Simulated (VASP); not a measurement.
# LaSi3Rh (I4mm) in VASP: further runs, part 2 of 2

VASP 6.6.1.

## 5. Single point, PBEsol

This run uses another cell than the first one, of 17.54 Å³/atom.

INCAR reads:

```
PREC = Accurate
ENCUT = 520
EDIFF = 1E-7
ISMEAR = 1
SIGMA = 0.1
LREAL = F
LASPH = T
NELM = 60
ALGO = Normal
ISIF = 2
LWAVE = F
LCHARG = F
GGA = PS
NBANDS = 27
```

KPOINTS reads:

```
regular mesh
0
Gamma
  9 9 9
```

POSCAR reads:

```
LaSi3Rh
1.0
   -2.1169269755      2.1169269755      4.8931623155
    2.1169269755     -2.1169269755      4.8931623155
    2.1169269755      2.1169269755     -4.8931623155
La Si Rh
1 3 1
Direct
    0.9994988900      0.9994988900      0.0000000000
    0.4119316800      0.4119316800      0.0000000000
    0.2620189200      0.7620189200      0.5000000000
    0.7620189200      0.2620189200      0.5000000000
    0.6545305800      0.6545305800      0.0000000000
```

Started as:

```bash
> cat potpaw_PBE.64/La/POTCAR potpaw_PBE.64/Si/POTCAR potpaw_PBE.64/Rh_pv/POTCAR > POTCAR
> mpirun -np 1 vasp_std > vasp.out
```

Run time: 12 min. Hardware: 1 thread of Oxide Virtual Turin-like, shared host; peak memory 0.44 GiB.

The run converged. Its results:

- Free energy: -35.2898 eV
- Pressure: 0.6 GPa
- Largest force: 0.122 eV/Å
- Band gap on the k mesh: zero (bands 19 and 20 overlap by 1.64 eV)

Forces in eV/Å, atoms in the order of the input:
```
La   0.000  0.000  0.056
Si   0.000  0.000  0.046
Si   0.000  0.000  0.010
Si   0.000  0.000  0.010
Rh   0.000  0.000 -0.122
```

Stress tensor (GPa, compression positive):
```
0.60 0.00 0.00
0.00 0.60 0.00
0.00 0.00 0.47
```

Levels at points of the mesh, in eV from the Fermi level:
| k point | band 16 | band 17 | band 18 | band 19 | band 20 | band 21 | band 22 | band 23 |
| --- | --- | --- | --- | --- | --- | --- | --- | --- |
| (0.00, 0.00, 0.00) | -2.64 | -1.78 | -1.78 | 0.28 | 0.28 | 1.23 | 1.47 | 2.25 |

Caveat: the PAW data sets were made with another functional, which shifts forces and pressure a little; spin-orbit coupling is left out, which moves the levels of the heavy elements.

## 6. Single point, PBEsol

This run uses another cell than the first one, of 17.99 Å³/atom.

INCAR, as its differences from that of step 5:

```diff
@@ -7,3 +7,3 @@
 LASPH = T
-NELM = 60
+NELM = 100
 ALGO = Normal
```

KPOINTS is that of step 5.

POSCAR, as its differences from that of step 5:

```diff
@@ -2,5 +2,5 @@
 1.0
-   -2.1169269755      2.1169269755      4.8931623155
-    2.1169269755     -2.1169269755      4.8931623155
-    2.1169269755      2.1169269755     -4.8931623155
+   -2.1348678900      2.1348678900      4.9346317700
+    2.1348678900     -2.1348678900      4.9346317700
+    2.1348678900      2.1348678900     -4.9346317700
 La Si Rh
```

Potentials or basis: VASP PAW PBE potentials, release 64 (La, Si, Rh_pv).

Started as:

```bash
> cat potpaw_PBE.64/La/POTCAR potpaw_PBE.64/Si/POTCAR potpaw_PBE.64/Rh_pv/POTCAR > POTCAR
> mpirun -np 1 vasp_std > vasp.out
```

It took 12 min on 1 thread of Oxide Virtual Turin-like, shared host; peak memory 0.44 GiB.

The run converged. Its results:

```
Free energy            : -35.2747 eV
Pressure               : -2.7 GPa
Largest force          : 0.112 eV/Å
Band gap on the k mesh : zero (bands 19 and 20 overlap by 1.60 eV)
```

Forces in eV/Å, atoms in the order of the input:
```
La   0.000  0.000  0.010
Si   0.000  0.000  0.112
Si   0.000  0.000 -0.059
Si   0.000  0.000 -0.059
Rh   0.000  0.000 -0.003
```

Stress tensor (GPa, compression positive):
```
-2.59  0.00  0.00
 0.00 -2.59  0.00
 0.00  0.00 -2.91
```

Levels at points of the mesh, in eV from the Fermi level:
```csv
k point,band 16,band 17,band 18,band 19,band 20,band 21,band 22,band 23
"(0.00, 0.00, 0.00)",-2.57,-1.72,-1.72,0.26,0.26,1.18,1.40,2.20
```

Caveat: the PAW data sets were made with another functional, which shifts forces and pressure a little; spin-orbit coupling is left out, which moves the levels of the heavy elements.

## 7. Single point, PBEsol

This run uses another cell than the first one, of 18.44 Å³/atom.

INCAR reads:

```
SYSTEM = LaSi3Rh
  PREC = Accurate
  ENCUT = 520
  EDIFF = 1E-7
  ISMEAR = 1
  SIGMA = 0.1
  LREAL = .FALSE.
  LASPH = .TRUE.
  NELM = 100
  ALGO = Normal
  ISIF = 2
  LWAVE = .FALSE.
  LCHARG = .FALSE.
  GGA = PS
  NBANDS = 27
```

KPOINTS reads:

```
Automatic mesh
0
G
  9 9 9
  0 0 0
```

POSCAR, as its differences from that of step 6:

```diff
@@ -2,5 +2,5 @@
 1.0
-   -2.1348678900      2.1348678900      4.9346317700
-    2.1348678900     -2.1348678900      4.9346317700
-    2.1348678900      2.1348678900     -4.9346317700
+   -2.1525122264      2.1525122264      4.9754157002
+    2.1525122264     -2.1525122264      4.9754157002
+    2.1525122264      2.1525122264     -4.9754157002
 La Si Rh
```

Started as:

```bash
> cat potpaw_PBE.64/La/POTCAR potpaw_PBE.64/Si/POTCAR potpaw_PBE.64/Rh_pv/POTCAR > POTCAR
> mpirun -np 1 vasp_std > vasp.out
```

It took 10 min on 1 thread of Oxide Virtual Turin-like, shared host; peak memory 0.44 GiB.

Results (log left out):

```
Free energy            : -35.2168 eV
Pressure               : -5.5 GPa
Largest force          : 0.172 eV/Å
Band gap on the k mesh : zero (bands 19 and 20 overlap by 1.57 eV)
```

Forces in eV/Å, atoms in the order of the input:
```
La   0.000  0.000 -0.032
Si   0.000  0.000  0.172
Si   0.000  0.000 -0.122
Si   0.000  0.000 -0.122
Rh   0.000  0.000  0.104
```

Stress tensor (GPa, compression positive):
```
-5.38  0.00  0.00
 0.00 -5.38  0.00
 0.00  0.00 -5.86
```

Levels at points of the mesh, in eV from the Fermi level:
| k point | band 17 | band 18 | band 19 | band 20 | band 21 | band 22 |
| --- | --- | --- | --- | --- | --- | --- |
| (0.00, 0.00, 0.00) | -1.67 | -1.67 | 0.25 | 0.25 | 1.14 | 1.34 |

Caveat: the cell stands under tension; the PAW data sets were made with another functional, which shifts forces and pressure a little; spin-orbit coupling is left out, which moves the levels of the heavy elements.

## 8. Overview

| cell | gap on the mesh (eV) | pressure (GPa) | largest force (eV/Å) |
| --- | --- | --- | --- |
| a = 5.585 Å, angles 136.7, 136.7, 62.9°, 5 atoms | none | 13.6 | 0.56 |
| a = 5.637 Å, angles 136.7, 136.7, 62.9°, 5 atoms | none | 8.6 | 0.40 |
| a = 5.687 Å, angles 136.7, 136.7, 62.9°, 5 atoms | none | 4.3 | 0.25 |
| a = 5.736 Å, angles 136.7, 136.7, 62.9°, 5 atoms | none | 0.6 | 0.12 |
| a = 5.785 Å, angles 136.7, 136.7, 62.9°, 5 atoms | none | -2.7 | 0.11 |
| a = 5.833 Å, angles 136.7, 136.7, 62.9°, 5 atoms | none | -5.5 | 0.17 |

Alike in all rows: task single point; level PBEsol; potentials or basis VASP PAW PBE potentials, release 64 (La, Si, Rh_pv); no spin polarisation; k mesh 9 × 9 × 9; cutoff (eV) 520; smearing methfessel-paxton 0.1 eV.

Caveats: the PAW data sets were made with another functional, which shifts forces and pressure a little; spin-orbit coupling is left out, which moves the levels of the heavy elements; the cell stands under pressure (at least some runs); the cell stands under tension (at least some runs).

Absolute energies hang on the potentials; compare differences alone.
